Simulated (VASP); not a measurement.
Wanted: the native input for a VASP 6.6.1 run.

| Item | Value |
| --- | --- |
| Task | single point |
| Functional | PBEsol |
| Potentials or basis | VASP PAW PBE potentials, release 64 (Ta_pv, W_sv) |
| Cutoff | 520 eV |
| k mesh | 12 × 12 × 12 |
| Occupations | gaussian, width 0.1 eV |
| Spin | no spin polarisation |
| Dipole correction | no |
| Further INCAR settings | ALGO = Fast; EDIFF = 1e-07; NBANDS = 32 |

The structure of Ta3W lies in POSCAR:

```
Ta3W
1.0
    0.0000000000      3.2429648338      3.2429648338
    3.2429648338      0.0000000000      3.2429648338
    3.2429648338      3.2429648338      0.0000000000
Ta W
3 1
Direct
    0.2500000000      0.2500000000      0.2500000000
    0.7500000000      0.7500000000      0.7500000000
    0.5000000000      0.5000000000      0.5000000000
    0.0000000000      0.0000000000      0.0000000000
```

One way to write it, as run:

INCAR

```
PREC     = Accurate       # precision mode
ENCUT    = 520            # plane-wave cutoff, eV
EDIFF    = 1E-7           # SCF threshold, eV
ISMEAR   = 0              # smearing method
SIGMA    = 0.1            # smearing width, eV
LREAL    = False          # projectors in reciprocal space
LASPH    = True           # aspherical terms in the spheres
NELM     = 80             # most SCF steps
ALGO     = Fast           # electronic algorithm
ISIF     = 2              # what is computed and relaxed
LWAVE    = False          # write WAVECAR
LCHARG   = True           # write CHGCAR
GGA      = PS             # functional
LELF     = True           # ELF
LVHAR    = True         
NBANDS   = 32             # bands
```

KPOINTS

```
regular mesh
0
Gamma
  12 12 12
```

Potentials or basis: VASP PAW PBE potentials, release 64 (Ta_pv, W_sv).

Run with:

```sh
$ cat potpaw_PBE.64/Ta_pv/POTCAR potpaw_PBE.64/W_sv/POTCAR > POTCAR
$ mpirun -np 1 vasp_std > vasp.out
```

Results of the run:

```yaml
Pressure: 0.3 GPa
```

Caveat: the PAW data sets were made with another functional, which shifts forces and pressure a little.

Wall time 88 s on 1 thread of Intel(R) Xeon(R) 6975P-C (Granite Rapids), with other jobs on the host, peak memory 0.29 GiB.
